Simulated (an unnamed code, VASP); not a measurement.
**RaF2 in two plane-wave programs**

One calculation is typed for both programs; each brings its own data sets and cutoff. How far apart do they land?

Program: the unnamed code. Level of theory: plane waves, with VASP 6.6.1 beside it; single point at PBEsol and dielectric response at PBEsol. Results are calculated unless marked as measured.

The database entry behind the starting cell is an old determination (1936), so it need not match the best structure at ambient conditions.

## Step 1: Set-up

The structure is cubic, space group Fm-3m (No. 225). Conventional cell: a = 6.368 Å, b = 6.368 Å, c = 6.368 Å, α = 90.00°, β = 90.00°, γ = 90.00°. Nearest to Ra lie 8 F at 2.76 Å. Nearest to F lie 4 Ra at 2.76 Å. Farther neighbours and most contacts between anions are not listed.

## Step 2: unnamed code: single point, PBEsol

The unnamed code runs on its default PAW (the set named soft_2) files.

With cell and atoms fixed, the geometry can't cause a difference; cores, projectors, grids and the points listed under the comparison can.

File input.yaml:

```yaml
crystal:
  lattice:
    - [0.0, 3.184, 3.184]
    - [3.184, 0.0, 3.184]
    - [3.184, 3.184, 0.0]
  atoms:
    - { symbol: Ra, position: [0.0, 0.0, 0.0] }
    - { symbol: F, position: [0.25, 0.25, 0.25] }
    - { symbol: F, position: [0.75, 0.75, 0.75] }
hamiltonian:
  xc: pbesol
  pseudopotentials: { kind: paw }
kpoints:
  mp_grid: { grid: [5, 5, 5] }
scf:
  occupations: { method: gaussian, width: 0.05 }
  n_extra_bands: 4
output:
  forces: true
  stress: true
  eigenvalues: true
```

The run is started by

```bash
$ dft run input.yaml --threads 2 --pin off --max-ram 4608MiB --backend cpu --events-out ev --progress --plain --runs-dir out
```

Numbers of over 12 decimals in the logs are rounded to 6 here.

Log:

```text
scf.n_extra_bands = 4 over 17 filled bands (N_el = 34.0): the run solves 21 bands
Engine: dft, aarch64-unknown-linux-gnu
Pseudopotentials: kind: paw
Pseudopotential: Ra, paw, valence charge 20, recommended cutoff 540 eV (normal), Ra.paw
Pseudopotential: F, paw, valence charge 7, recommended cutoff 420 eV (normal), F.paw
Functional definition: PBEsol
  exchange = pbesol_x
  correlation = pbesol_c
Crystal: 3 atoms, lattice volume = 64.558 Å³
Basis set: ecut = 540 eV, 1837 PW (Γ), exchange–correlation on 80×80×80 points (8 copies of the dense FFT grid, shifted against one another)
Bands: 21, of which v1, the nominal top of the filled ones, is band 17 counted from 1 (16 counted from 0)
Symmetry: 48 space group operations
Space group: Fm-3m (ITA 225), of the structure as read, at distance tolerance 4.0e-5 Å
k-points: 10 of 125
Non-local potential: Ra, projectors of the file, l = 0: 3, l = 1: 3, l = 2: 3, l = 3: 3
Non-local potential: F, projectors of the file, l = 0: 2, l = 1: 2, l = 2: 1
PAW form: soft (Blöchl's): semilocal exchange-correlation on the pseudo side does not see the compensation charge
PAW frozen core: Ra, regenerated for the run's functional, and the local potential with it (the file was generated under x = pbe(κ = 0.804, μ = 0.219515), c = pbe(β = 0.066725))
PAW frozen core: F, regenerated for the run's functional, and the local potential with it (the file was generated under x = pbe(κ = 0.804, μ = 0.219515), c = pbe(β = 0.066725))
PAW one-centre angular grid: Ra, 590 points (default); XC on 64 Gauss nodes
PAW one-centre angular grid: F, 110 points (default); XC on 64 Gauss nodes
Initial density: superposition of atomic densities (chi_scale 0.1, normalization cell, long waves kept (reshape's long-wave potential 0.00 eV rms))
Initial wavefunctions: pseudopotential atomic-orbital guess
Functional: x = pbesol(κ = 0.804, μ = 0.123457), c = pbesol(β = 0.046)
SCF iter   1: F=—  HF=-16800.466002 eV  |F-HF|=—  |Δ(HF+E_count)|=         —  Δρ=2.34e-1  dr2=3.31e1  ethr=3.10e-3  ⟨swp⟩=10.6  Hψ=1463  notcnv=0
preconditioner: auto → none  [insulator: Δε(μ)=2.264 eV  Ē_g=12.791 eV  σ=0.050 eV  W_gap=1.00  n_scr=14 (ndim 8)  ℏωp=21.7 eV  f_vac=0.027  D(μ)=0.00/eV (n_scr^D=0)  ε∞_Penn≈3.9]
SCF iter   2: F=—  HF=-16797.098784 eV  |F-HF|=—  |Δ(HF+E_count)|=    3.37e0  Δρ=1.97e-1  dr2=1.60e1  ethr=3.10e-3  ⟨swp⟩=6.7  Hψ=777  notcnv=0  defer=1
SCF iter   3: F=—  HF=-16792.114799 eV  |F-HF|=—  |Δ(HF+E_count)|=    4.98e0  Δρ=3.13e-2  dr2=5.72e-1  ethr=3.10e-3  ⟨swp⟩=4.3  Hψ=550  notcnv=0
SCF iter   4: F=—  HF=-16792.065525 eV  |F-HF|=—  |Δ(HF+E_count)|=   4.93e-2  Δρ=1.64e-2  dr2=1.22e-1  ethr=1.68e-3  ⟨swp⟩=2.6  Hψ=450  notcnv=0
SCF iter   5: F=—  HF=-16792.040334 eV  |F-HF|=—  |Δ(HF+E_count)|=   2.52e-2  Δρ=1.40e-3  dr2=1.20e-3  ethr=3.59e-4  ⟨swp⟩=3.1  Hψ=410  notcnv=0
SCF iter   6: F=—  HF=-16792.041488 eV  |F-HF|=—  |Δ(HF+E_count)|=   1.15e-3  Δρ=3.14e-4  dr2=4.63e-5  ethr=3.54e-6  ⟨swp⟩=2.0  Hψ=360  notcnv=0
SCF iter   7: F=—  HF=-16792.041588 eV  |F-HF|=—  |Δ(HF+E_count)|=   1.00e-4  Δρ=6.17e-5  dr2=2.70e-6  ethr=1.36e-7  ⟨swp⟩=2.0  Hψ=298  notcnv=0
SCF iter   8: F=—  HF=-16792.041588 eV  |F-HF|=—  |Δ(HF+E_count)|=   4.82e-7  Δρ=2.73e-5  dr2=5.00e-7  ethr=7.96e-9  ⟨swp⟩=2.0  Hψ=264  notcnv=0
SCF iter   9: F=-16792.041588 eV  HF=-16792.041588 eV  |F-HF|=7.43e-9  |Δ(HF+E_count)|=   9.08e-8  Δρ=3.54e-6  dr2=1.02e-8  ethr=2.94e-10  ⟨swp⟩=9.5  Hψ=1271  notcnv=0
SCF 1 converged in 9 iterations: F = -16792.041588 eV  dr2 = 1.02e-8
  greatest PAW one-centre occupation: 0.994 electrons in one spin orbital (limit 2), on the Ra atom at site 0 (counted from 0), in its partial waves of l = 2
SCF converged after 9 iterations
Free energy (F): -16792.041588 eV
Harris-Foulkes:  -16792.041588 eV  (|F-HF|=7.43e-9)
Internal energy: -16792.041588 eV  (E = F + TS)
E sigma→0 (E₀):  -16792.041588 eV
Fermi energy:    7.626960 eV
--- Per-component energies (eV) ---
  E_band       = -599.301448
  E_kinetic    = 738.707169
  E_local      = -4094.707388  (includes V_loc(G=0)·N_el)
  E_nonlocal   = 636.222520
  E_hartree    = 1537.419234
  E_xc         = -752.977081
  E_vxc        = -400.772343  (∫ρ·V_xc dr)
  E_paw        = -11647.007438  (= ΣΔE_a)
  E_vpaw       = -553.587879  (= ΣTr[D̂ρ^β])
  E_aug_tail   = 0.001364  (compensation charges beyond the density's cutoff)
  E_ewald      = -3210.003068
  E_core_change = 0.303100  (= ΣΔE_core)
  E_smearing   = -0.000000  (= −TS)
  E_closure    = 0.000000  (closes the sum)
  Σ components = -16792.041588   (vs F -16792.041588, Δ=0.00e0)
--- Forces (eV/Å), atoms counted from 1 ---
  atom   1  Ra    -0.00000000     0.00000000     0.00000000
  atom   2  F      0.00000000     0.00000000     0.00000000
  atom   3  F      0.00000000    -0.00000000     0.00000000
  max |Σ_I F_I| component: 6.94e-18 eV/Å
--- Stress (GPa, compression-positive) ---
       -0.961514      -0.000000       0.000000
       -0.000000      -0.961514      -0.000000
        0.000000      -0.000000      -0.961514
  P = ⅓ Tr σ = -0.9615 GPa (-9.615 kbar)
--- Band table (eV; the first three rows and the last of 10) ---
  k-point 0: bands = [... 13 lower, 3.1844, 4.4929, 4.4929, 4.4929, 10.6069, 14.3775, 14.3775, 16.4907]
  k-point 1: bands = [... 13 lower, 3.5869, 4.2318, 4.4849, 4.4849, 11.5351, 14.2587, 14.2587, 15.9040]
  k-point 2: bands = [... 13 lower, 3.8937, 4.2663, 4.5179, 4.5179, 13.0528, 14.1878, 14.1878, 14.4339]
  k-point 9: bands = [... 13 lower, 4.1377, 4.2320, 4.4314, 4.5667, 12.2339, 14.7070, 14.7362, 15.0301]
```

Run time: 1.4 s. Hardware: 2 threads of Arm Neoverse V2, shared host; peak memory 0.39 GiB; 2.4 s of CPU time.

In the SCF lines HF is the Harris–Foulkes energy and dr2 the Hartree energy of the density residual, in eV; the loop may stop once dr2 is under the threshold and the program's other checks hold. Hψ counts applications of the Hamiltonian.

The run ends at a pressure of -0.96 GPa.

## Step 3: VASP: single point, PBEsol

The same cell, functional, mesh and smearing now go to VASP, with its own data sets and cutoff.

Lines of VASP's logs that name or quote its potential files are left out.

The input asks for a relaxation, which ended at its first step since no free force or stress exceeded the threshold; so it serves as a single point.

File INCAR:

```
SYSTEM = RaF2
PREC = Accurate
ENCUT = 520
EDIFF = 1E-06
NELM = 120
ISMEAR = 0
SIGMA = 0.05
LREAL = .FALSE.
ALGO = Normal
GGA = PS
NBANDS = 18
LORBIT = 11
LWAVE = .FALSE.
LCHARG = .FALSE.
KPAR = 2
NCORE = 4
IBRION = 2
NSW = 40
ISIF = 4
EDIFFG = -0.02
POTIM = 0.4
```

File POSCAR:

```
RaF2
1.0
    0.0000000000      3.1840000000      3.1840000000
    3.1840000000      0.0000000000      3.1840000000
    3.1840000000      3.1840000000      0.0000000000
Ra F
1 2
Direct
    0.0000000000      0.0000000000      0.0000000000
    0.2500000000      0.2500000000      0.2500000000
    0.7500000000      0.7500000000      0.7500000000
```

File KPOINTS:

```
Automatic mesh
0
Gamma
5 5 5
0 0 0
```

PAW data sets: Ra_sv and F (PBE family, release 64).

The run is started by

```bash
$ mpirun -np 8 vasp_std
```

Log:

```text
[banner, memory and clock lines left out]
running    8 mpi-ranks, on    1 nodes
 distrk:  each k-point on    4 cores,    2 groups
 distr:  one band on    4 cores,    1 groups

 POSCAR found type information on POSCAR RaF
 POSCAR found :  2 types and       3 ions
|                                                                             |
|               ----> ADVICE to this user running VASP <----                  |
|                                                                             |
|     You enforced a specific xc type in the INCAR file but a different       |
|     [... a line on the potential file left out ...]
|     I HOPE YOU KNOW WHAT YOU ARE DOING!                                     |
|                                                                             |

 LDA part: xc-table for (Slater+PW92), standard interpolation
 POSCAR, INCAR and KPOINTS ok, starting setup
 FFT: planning ... GRIDC
 FFT: planning ... GRID_SOFT
 FFT: planning ... GRID
 WAVECAR not read
 entering main loop
       N       E                     dE             d eps       ncg     rms          rms(c)
DAV:   1     0.221186520100E+03    0.22119E+03   -0.11569E+04   360   0.122E+03
DAV:   2    -0.392778848426E+01   -0.22511E+03   -0.21847E+03   520   0.297E+02
DAV:   3    -0.181338160810E+02   -0.14206E+02   -0.14180E+02   452   0.913E+01
DAV:   4    -0.184437264816E+02   -0.30991E+00   -0.30976E+00   584   0.137E+01
DAV:   5    -0.184521222182E+02   -0.83957E-02   -0.83947E-02   492   0.158E+00    0.108E+01
DAV:   6    -0.168416520646E+02    0.16105E+01   -0.67758E+00   388   0.211E+01    0.390E+00
DAV:   7    -0.168429638072E+02   -0.13117E-02   -0.52425E-01   416   0.533E+00    0.839E+00
DAV:   8    -0.168462231742E+02   -0.32594E-02   -0.12652E-02   602   0.783E-01    0.903E+00
DAV:   9    -0.168561811011E+02   -0.99579E-02   -0.67690E-02   394   0.265E+00    0.137E+00
DAV:  10    -0.168551626682E+02    0.10184E-02   -0.38206E-03   542   0.484E-01    0.172E+00
DAV:  11    -0.168573534054E+02   -0.21907E-02   -0.62455E-03   374   0.461E-01    0.785E-02
DAV:  12    -0.168574280161E+02   -0.74611E-04   -0.53218E-04   526   0.158E-01    0.288E-01
DAV:  13    -0.168575188060E+02   -0.90790E-04   -0.29028E-04   440   0.112E-01    0.173E-01
DAV:  14    -0.168575120364E+02    0.67695E-05   -0.31666E-05   500   0.442E-02    0.114E-01
DAV:  15    -0.168575102122E+02    0.18242E-05   -0.41258E-06   398   0.136E-02    0.368E-02
DAV:  16    -0.168575096232E+02    0.58903E-06   -0.43269E-06   358   0.144E-02
   1 F= -.16857510E+02 E0= -.16857510E+02  d E =-.168575E+02
 curvature:   0.00 expect dE= 0.000E+00 dE for cont linesearch  0.000E+00
 trial: gam= 0.00000 g(F)=  0.142E-50 g(S)=  0.605E-34 ort = 0.000E+00 (trialstep = 0.100E+01)
 search vector abs. value=  0.100E-09
 reached required accuracy - stopping structural energy minimisation
```

OUTCAR, selected parts (step 3):

```text
ion  position               nearest neighbor table
   1  0.000  0.000  0.000-   3 2.76   3 2.76   3 2.76   2 2.76   2 2.76   2 2.76   3 2.76   2 2.76

  LATTYP: Found a face centered cubic cell.
 ALAT       =     6.3680000000

 Subroutine GETGRP returns: Found 48 space group operations
 (whereof 48 operations were pure point group operations)

The static configuration has the point symmetry O_h .

 Found     10 irreducible k-points:

   k-points           NKPTS =     10   k-points in BZ     NKDIM =     10   number of bands    NBANDS=     18

   dimension x,y,z NGX =    36 NGY =   36 NGZ =   36
   dimension x,y,z NGXF=    72 NGYF=   72 NGZF=   72

   ENCUT  =  520.0 eV  38.22 Ry    6.18 a.u.   8.37  8.37  8.37*2*pi/ulx,y,z

   NELECT =      24.0000    total number of electrons

 k-points in reciprocal lattice and weights: Automatic mesh
   0.00000000  0.00000000  0.00000000       0.008
   0.20000000  0.00000000  0.00000000       0.064
   0.40000000  0.00000000  0.00000000       0.064
   0.20000000  0.20000000  0.00000000       0.048
   0.40000000  0.20000000  0.00000000       0.192
  -0.40000000  0.20000000  0.00000000       0.192
  -0.20000000  0.20000000  0.00000000       0.096
   0.40000000  0.40000000  0.00000000       0.048
  -0.40000000  0.40000000  0.00000000       0.096
  -0.40000000  0.40000000  0.20000000       0.192

 average (electrostatic) potential at core
       1 -56.4602       2 -76.4490       3 -76.4490

 E-fermi :  -0.8011

 k-point     1 :       0.0000    0.0000    0.0000
  band No.  band energies     occupation
    ...
      8      -2.5809      2.00000
      9      -2.5809      2.00000
     10      -1.2711      2.00000
     11      -1.2711      2.00000
     12      -1.2711      2.00000
     13       4.8298      0.00000
     14       8.6049      0.00000
     15       8.6049      0.00000
     16      10.7200      0.00000
     17      10.7200      0.00000
    ...

 k-point     2 :       0.2000    0.0000    0.0000
  band No.  band energies     occupation
    ...
      8      -2.4316      2.00000
      9      -2.1787      2.00000
     10      -1.5328      2.00000
     11      -1.2798      2.00000
     12      -1.2798      2.00000
     13       5.7583      0.00000
     14       8.4869      0.00000
     15       8.4869      0.00000
     16      10.1343      0.00000
     17      10.7991      0.00000
    ...

 k-point     3 :       0.4000    0.0000    0.0000
  band No.  band energies     occupation
    ...
      8      -2.2374      2.00000
      9      -1.8706      2.00000
     10      -1.5002      2.00000
     11      -1.2482      2.00000
     12      -1.2482      2.00000
     13       7.2773      0.00000
     14       8.4169      0.00000
     15       8.4169      0.00000
     16       8.6635      0.00000
     17      11.1485      0.00000
    ...

  Total       -0.4230613     -0.4230613     -0.4230613      0.0000000      0.0000000     -0.0000000
  in kB      -10.4994060    -10.4994060    -10.4994060      0.0000000      0.0000000     -0.0000000
  external PRESSURE =     -10.4994060 kB  Pullay stress =       0.0000000 kB

  energy-cutoff  :      520.00
  volume of cell :       64.56
      direct lattice vectors                 reciprocal lattice vectors
     0.000000000  3.184000000  3.184000000    -0.157035176  0.157035176  0.157035176
     3.184000000  0.000000000  3.184000000     0.157035176 -0.157035176  0.157035176
     3.184000000  3.184000000  0.000000000     0.157035176  0.157035176 -0.157035176

 POSITION                                       TOTAL-FORCE (eV/Angst)
 -----------------------------------------------------------------------------------
      0.00000      0.00000      0.00000         0.000000     -0.000000      0.000000
      1.59200      1.59200      1.59200        -0.000000     -0.000000     -0.000000
      4.77600      4.77600      4.77600         0.000000      0.000000      0.000000
 -----------------------------------------------------------------------------------
    total drift:                                0.000000      0.000000      0.000000

  FREE ENERGIE OF THE ION-ELECTRON SYSTEM (eV)
  ---------------------------------------------------
  free  energy   TOTEN  =       -16.8575096232 eV

  energy  without entropy=      -16.8575096232  energy(sigma->0) =      -16.85750962

 reached required accuracy - stopping structural energy minimisation

 total charge
# of ion       s       p       d       f       tot
--------------------------------------------------
    1        1.963   5.303   0.152   0.060   7.478
    2        1.733   4.339   0.000   0.000   6.072
    3        1.733   4.339   0.000   0.000   6.072
--------------------------------------------------
tot          5.429  13.982   0.152   0.060  19.622

[... 3 further parts left out ...]
```

## Step 4: Side by side

Known differences besides the PAW data sets themselves: the data sets hold 34 valence electrons in the unnamed code (default PAW (the set named soft_2) files) and 24 in VASP; the cutoff is 540 eV in the unnamed code and 520 eV in VASP; the unnamed code makes its cores anew for this functional, VASP keeps those of its PBE data sets; VASP leaves aspherical gradient terms in its spheres out (LASPH is not set), the unnamed code keeps them. Total energies have different zeros and are not compared.

Both answers:

```csv
quantity,unnamed code,VASP,difference
pressure (GPa),-0.96,-1.05,+0.09
gap on the k mesh (eV),5.961,5.949,+0.011
```

## Step 5: Further runs

An all-electron run, which needs no data sets, serves as referee.

```csv
run,difference in gap on the k mesh (eV)
as above,0.011
The unnamed code's all-electron LAPW method,0.013
```

The further unnamed-code run took 4.2 s on 2 threads of Arm Neoverse V2, shared host.

[end of part 1 of 2]

[Lines on the potential files, build, host, timing and source positions are cut from VASP's logs without a mark.]

[Logs are printed without paths, hosts, clocks, repeated set-up lines and the standing remarks that a program may print on its own settings, such as how far it seeks lower states.]

[Hosts, paths, dates, database ids (printed as entryN), source tags and the programs' standing remarks are cut or masked in the printed files.]
